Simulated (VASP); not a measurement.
# Ba7Pd4O12 (a cell with a defect) in VASP: notebook, part 2 of 2

VASP 6.6.1. Earlier steps stand in the parts before.

**4. Single point, PBE**

File INCAR:

```
PREC = Accurate
ENCUT = 520
EDIFF = 1E-6
ISMEAR = -1
SIGMA = 0.05
LREAL = Auto
LASPH = T
NELM = 100
ALGO = Fast
ISIF = 2
LWAVE = F
LCHARG = T
GGA = PE
LELF = T
LVHAR = T
NBANDS = 108
```

File KPOINTS:

```
Automatic mesh
0
Gamma
  2 2 2
```

File POSCAR:

```
Ba7Pd4O12
1.0
    0.0000002900      0.0000000000      7.5984780000
    0.0000000000     -8.0813800000      0.0000000000
    6.6032609300      2.0203450000     -1.8996197500
Ba Pd O
7 4 12
Direct
    0.3366430155      0.3175202201      0.3120474754
    0.1754791644      0.6747792635      0.7066796237
    0.3292559785      0.8286788028      0.2967895598
    0.1706570661      0.1764934044      0.7041882791
    0.8191936452      0.3168519543      0.2838772816
    0.6791835797      0.6714134682      0.7061810600
    0.8205364924      0.8336339765      0.3065842443
    0.0001632794      0.0007487890     -0.0025796346
    0.0011292761      0.4959551316     -0.0013493334
    0.4967497332     -0.0013446898     -0.0169713336
    0.4988687128      0.4956050885     -0.0035691676
    0.0386578055      0.2531104174      0.0171710599
    0.0743192114      0.0767682044      0.3071614161
    0.4103666581      0.4308664439      0.6967178686
   -0.0173047057      0.7509099571      0.0079282048
    0.0757700928      0.5757460116      0.3084435099
    0.4060806043      0.9102810466      0.6803838179
    0.4688520797      0.2509685614      0.0043578263
    0.5775166915      0.0722101792      0.2842489268
    0.9362387535      0.4300001223      0.6925131048
    0.5169026360      0.7493916526     -0.0003693857
    0.5812040876      0.5748953050      0.3080792737
    0.9363043327      0.9146749293      0.6957186422
```

Potentials or basis: VASP PAW PBE potentials, release 64 (Ba_sv, Pd, O).

Run with:

```sh
cat potpaw_PBE.64/Ba_sv/POTCAR potpaw_PBE.64/Pd/POTCAR potpaw_PBE.64/O/POTCAR > POTCAR
mpirun -np 1 vasp_std > vasp.out
```

OUTCAR:

```text
PREC = Accurate
   ENCUT = 520
   EDIFF = 1E-6
   ISMEAR = -1
   LREAL = Auto
   LASPH = T
   NELM = 100
   ISIF = 2
   GGA = PE

 ion  position               nearest neighbor table
   1  0.337  0.318  0.312-  14 2.55  18 2.58  12 2.59  19 2.70  13 2.77  22 2.80  16 2.88  10 3.43
                             8 3.44  11 3.47   9 3.52   5 3.73   4 3.80   6 3.80   2 3.88   5 3.88
   2  0.175  0.675  0.707-  16 2.63  20 2.65  14 2.66  23 2.66  17 2.67  21 2.81  15 2.85  10 3.35
                             9 3.37   8 3.38  11 3.38   6 3.77   6 3.83   1 3.88   7 3.89   3 3.90
   3  0.329  0.829  0.297-  17 2.54  19 2.76  13 2.79  21 2.80  22 2.81  15 2.83  16 2.84   8 3.41
                            11 3.43  10 3.44   9 3.46   7 3.71   7 3.88   4 3.89   2 3.90   6 3.90
   4  0.171  0.176  0.704-  18 2.61  12 2.61  13 2.62  20 2.72  23 2.74  14 2.77  17 2.80   9 3.34
                            10 3.34   8 3.35  11 3.38   7 3.79   1 3.80   3 3.89   5 3.89   1 4.02
   5  0.819  0.317  0.284-  19 2.70  20 2.70  13 2.75  22 2.76  16 2.80  12 2.80  18 2.82   8 3.34
                            11 3.36  10 3.37   9 3.37   1 3.73   1 3.88   4 3.89   6 3.91   2 3.95
   6  0.679  0.671  0.706-  22 2.63  21 2.64  15 2.64  20 2.76  14 2.79  23 2.80  17 2.84   9 3.37
                            10 3.37  11 3.38   8 3.40   2 3.77   1 3.80   2 3.83   7 3.85   3 3.90
   7  0.821  0.834  0.307-  23 2.58  21 2.66  15 2.67  19 2.68  13 2.75  22 2.78  16 2.85   8 3.45
                            10 3.45  11 3.47   9 3.52   3 3.71   4 3.79   6 3.85   3 3.88   2 3.89
   8  0.000  0.001  0.997-  23 2.00  12 2.02  13 2.05  15 2.05   5 3.34   4 3.35   2 3.38   6 3.40
                             3 3.41   1 3.44   7 3.45
   9  0.001  0.496  0.999-  12 2.02  20 2.03  16 2.05  15 2.05   4 3.34   6 3.37   5 3.37   2 3.37
                             3 3.46   7 3.52   1 3.52
  10  0.497  0.999  0.983-  19 1.99  17 2.00  18 2.02  21 2.05   4 3.34   2 3.35   5 3.37   6 3.37
                             1 3.43   3 3.44   7 3.45
  11  0.499  0.496  0.996-  14 1.98  18 2.01  21 2.05  22 2.06   5 3.36   6 3.38   2 3.38   4 3.38
                             3 3.43   1 3.47   7 3.47
  12  0.039  0.253  0.017-   9 2.02   8 2.02   1 2.59   4 2.61   5 2.80
  13  0.074  0.077  0.307-   8 2.05   4 2.62   5 2.75   7 2.75   1 2.77   3 2.79
  14  0.410  0.431  0.697-  11 1.98   1 2.55   2 2.66   4 2.77   6 2.79
  15  0.983  0.751  0.008-   8 2.05   9 2.05   6 2.64   7 2.67   3 2.83   2 2.85
  16  0.076  0.576  0.308-   9 2.05   2 2.63   5 2.80   3 2.84   7 2.85   1 2.88
  17  0.406  0.910  0.680-  10 2.00   3 2.54   2 2.67   4 2.80   6 2.84
  18  0.469  0.251  0.004-  11 2.01  10 2.02   1 2.58   4 2.61   5 2.82
  19  0.578  0.072  0.284-  10 1.99   7 2.68   5 2.70   1 2.70   3 2.76
  20  0.936  0.430  0.693-   9 2.03   2 2.65   5 2.70   4 2.72   6 2.76
  21  0.517  0.749  1.000-  11 2.05  10 2.05   6 2.64   7 2.66   3 2.80   2 2.81
  22  0.581  0.575  0.308-  11 2.06   6 2.63   5 2.76   7 2.78   1 2.80   3 2.81
  23  0.936  0.915  0.696-   8 2.00   7 2.58   2 2.66   4 2.74   6 2.80

  LATTYP: Found a triclinic cell.
 ALAT       =    11.7430279684
 B/A-ratio  =     1.3078221006
 C/A-ratio  =     0.7802332408
 COS(alpha) =     0.0029771177
 COS(beta)  =     0.4591411571
 COS(gamma) =     0.8551620086

  Lattice vectors:

 A1 = (   6.6032606400,   2.0203450000,  -9.4980977500)
 A2 = (   6.6032606400,  10.1017250000,  -9.4980977500)
 A3 = (   6.6032609300,  -6.0610350000,  -1.8996197500)

Analysis of symmetry for initial positions (statically):
=====================================================================
 Subroutine PRICEL returns:
 Original cell was already a primitive cell.

 Routine SETGRP: Setting up the symmetry group for a
 triclinic supercell.

 Subroutine GETGRP returns: Found  1 space group operations
 (whereof  1 operations were pure point group operations)
 out of a pool of  2 trial point group operations.
[... 129 lines left out ...]
   NGXF,Y,Z  is equivalent  to a cutoff of  26.25, 24.69, 25.07 a.u.
 SYSTEM =  unknown system
   PREC   = accura    normal or accurate (medium, high low for compatibility)
   ISTART =      0    job   : 0-new  1-cont  2-samecut
   ICHARG =      2    charge: 1-file 2-atom 10-const
   ISPIN  =      1    spin polarized calculation?
   LNONCOLLINEAR =      F non collinear calculations
   LSORBIT =      F    spin-orbit coupling
   LASPH  =      T    aspherical Exc in radial PAW
   ENCUT  =  520.0 eV  38.22 Ry    6.18 a.u.  14.13 15.03 13.32*2*pi/ulx,y,z
   NELM   =    100;   NELMIN=  2; NELMDL= -5     # of ELM steps
   EDIFF  = 0.1E-05   stopping-criterion for ELM
   LREAL  =      T    real-space projection
   EDIFFG = 0.1E-04   stopping-criterion for IOM
   NSW    =      0    number of steps for IOM
   IBRION =     -1    ionic relax: 0-MD 1-quasi-New 2-CG
   NFREE  =      0    steps in history (QN), initial steepest desc. (CG)
   ISIF   =      2    stress and relaxation
   ISYM   =      2    0-nonsym 1-usesym 2-fastsym
   POTIM  = 0.5000    time-step for ionic-motion
   TEBEG  =    0.0;   TEEND  =   0.0 temperature during run
   PSTRESS=    0.0 pullay stress
   NELECT =     182.0000    total number of electrons
   NUPDOWN=      -1.0000    fix difference up-down
   EMIN   =  10.00;   EMAX   =-10.00  energy-range for DOS
   EFERMI =   0.00;   METHOD = LEGACY
   ISMEAR =    -1;   SIGMA  =   0.05  broadening in eV -4-tet -1-fermi 0-gaus
   EFERMI_NEDOS =   21; number of points for ismear=-14 and -15
   IALGO  =     68    algorithm
   IMIX   =      4    mixing-type and parameters
     AMIX     =   0.40;   BMIX     =  1.00
     AMIX_MAG =   1.60;   BMIX_MAG =  1.00
  volume/ion in A,a.u.               =      17.63       118.97
  Fermi-wavevector in a.u.,A,eV,Ry     =   1.253454  2.368685 21.376754  1.571147
  Thomas-Fermi vector in A             =   2.387306
   LORBIT       =      0    0 simple, 1 ext, 2 COOP (PROOUT), +10 PAW based schemes
   GGA     = PE    functional components
   LHFCALC =     F    Hartree Fock is set to
   AEXX    =    0.0000 exact exchange contribution
   IVDW    =     0    specifies the selected vdW correction
   LEPSILON=     F    determine dielectric tensor
   LRPA    =     F    only Hartree local field effects (RPA)
 non-spin polarized calculation
 RMM-DIIS sequential band-by-band and
  energy-cutoff  :      520.00
  volume of cell :      405.48
 maximum number of plane-waves:     10932
 NGX is ok and might be reduce to    60
   NGX = 29   NGY = 31   NGZ = 27

 number of electron     182.0000003 magnetization

 Free energy of the ion-electron system (eV)
  ---------------------------------------------------
  ext. energy  EPLUGINS =         0.00000000
  ---------------------------------------------------
  free energy    TOTEN  =      -134.07036711 eV

  energy without entropy =     -133.92454422  energy(sigma->0) =     -133.99745567

 E-fermi :   2.9348     XC(G=0): -10.0812

 val. band max:        2.9341520879   @ k =   0.0000   0.0000   0.0000
 cond. band min:       2.9455328397   @ k =  -0.0000   0.0000   0.5000
 fundamental gap:      0.0113807518
 Fermi energy:         2.9347715341

 k-point     1 :       0.0000    0.0000    0.0000
  band No.  band energies     occupation
      1     -23.0024      2.00000
      2     -22.9028      2.00000
      3     -22.7800      2.00000
      4     -22.6575      2.00000
      5     -22.6311      2.00000
      6     -22.5877      2.00000
[... 837 lines left out ...]
    102       7.6335      0.00000
    103       7.7165      0.00000
 [bands above 103 left out]

------------------------ aborting loop because EDIFF is reached ----------------------------------------

  FORCE on cell =-STRESS in cart. coord.  units (eV):
  Direction    XX          YY          ZZ          XY          YZ          ZX
  --------------------------------------------------------------------------------------
  -------------------------------------------------------------------------------------
  Total       15.7895780      9.7451950     15.0362412      0.0463066     -0.1547150     -0.1638935
  in kB       62.3893560     38.5061866     59.4126963      0.1829711     -0.6113254     -0.6475924
  external PRESSURE =      53.4360796 kB  Pullay stress =       0.0000000 kB

 VOLUME and BASIS-vectors are now :
 -----------------------------------------------------------------------------
  energy-cutoff  :      520.00
  volume of cell :      405.48
      direct lattice vectors                 reciprocal lattice vectors
     0.000000290  0.000000000  7.598478000     0.037860087  0.000000000  0.131605302
     0.000000000 -8.081380000  0.000000000     0.037860082 -0.123741242 -0.000000001
     6.603260930  2.020345000 -1.899619750     0.151440326  0.000000000 -0.000000006

 POSITION                                       TOTAL-FORCE (eV/Angst)
 -----------------------------------------------------------------------------------
      2.06053     -1.93556      1.96520         0.031193     -0.002651     -0.013554
      4.66639     -4.02541     -0.00905         0.066659     -0.011990      0.004943
      1.95978     -6.09725      1.93806        -0.091884      0.001931     -0.017386
      4.64994     -0.00361     -0.04096        -0.045111      0.014550      0.012308
      1.87452     -1.98707      5.68537        -0.023160     -0.007983      0.009181
      4.66310     -3.99922      3.81929        -0.022387     -0.019338     -0.018766
[... 15 lines left out ...]
      2.03433     -4.02352      3.83103        -0.071349      0.000121     -0.013631
      4.59401     -5.98624      5.79289         0.098357     -0.048628     -0.062321
 -----------------------------------------------------------------------------------
    total drift:                               -0.001226      0.001164      0.014023

  FREE ENERGIE OF THE ION-ELECTRON SYSTEM (eV)
  ---------------------------------------------------
  free  energy   TOTEN  =      -134.0703671137 eV

  energy  without entropy=     -133.9245442222  energy(sigma->0) =     -133.99745567
```

It took 15 min on 1 thread of Intel Xeon Platinum 8259CL at 2.50GHz (Skylake/Cascade Lake), shared host; peak memory 0.59 GiB.

What came out:

* Free energy: -134.0704 eV
* Pressure: 5.3 GPa
* Largest force: 0.141 eV/Å
* Band gap on the k mesh: none (metal or under the smearing width)

Forces on the atoms (eV/Å):
```
Ba   0.031 -0.003 -0.014
Ba   0.067 -0.012  0.005
Ba  -0.092  0.002 -0.017
Ba  -0.045  0.015  0.012
Ba  -0.023 -0.008  0.009
Ba  -0.022 -0.019 -0.019
Ba  -0.001  0.018  0.020
Pd  -0.018 -0.017  0.003
Pd  -0.003  0.000  0.006
Pd  -0.035 -0.009  0.015
Pd  -0.005 -0.012 -0.005
O   -0.007  0.004 -0.111
O   -0.071  0.005  0.019
O    0.110  0.056  0.057
O   -0.005  0.001  0.063
O   -0.054  0.002  0.014
O    0.115 -0.054  0.061
O   -0.016  0.005  0.124
O    0.017  0.010 -0.032
O    0.036  0.062 -0.074
O   -0.005  0.005 -0.060
O   -0.071  0.000 -0.014
O    0.098 -0.049 -0.062
```

Levels at points of the mesh, in eV from the Fermi level:
```csv
k point,band 88,band 89,band 90,band 91,band 92,band 93,band 94,band 95
"(0.00, 0.00, 0.00)",-0.24,-0.14,-0.11,0.00,0.31,0.77,0.88,2.32
"(0.50, 0.00, 0.00)",-0.18,-0.17,-0.12,-0.04,0.05,0.78,0.85,2.98
"(0.00, 0.50, 0.00)",-0.32,-0.23,-0.21,-0.08,-0.06,2.04,2.12,2.20
"(0.50, 0.50, 0.00)",-0.39,-0.22,-0.14,-0.13,-0.01,2.07,2.18,2.21
"(0.00, 0.00, 0.50)",-0.22,-0.13,-0.06,0.01,0.30,0.52,0.85,2.31
"(0.50, 0.00, 0.50)",-0.17,-0.14,-0.12,-0.05,0.04,0.62,0.68,2.99
"(0.00, 0.50, 0.50)",-0.29,-0.27,-0.21,-0.10,-0.04,2.06,2.13,2.17
"(0.50, 0.50, 0.50)",-0.38,-0.18,-0.14,-0.06,-0.04,2.08,2.14,2.20
```

Caveat: the k mesh is coarse (spacing up to 0.48 Å⁻¹), so the values aren't converged. Spin-orbit coupling is left out, which matters for the levels of Ba.
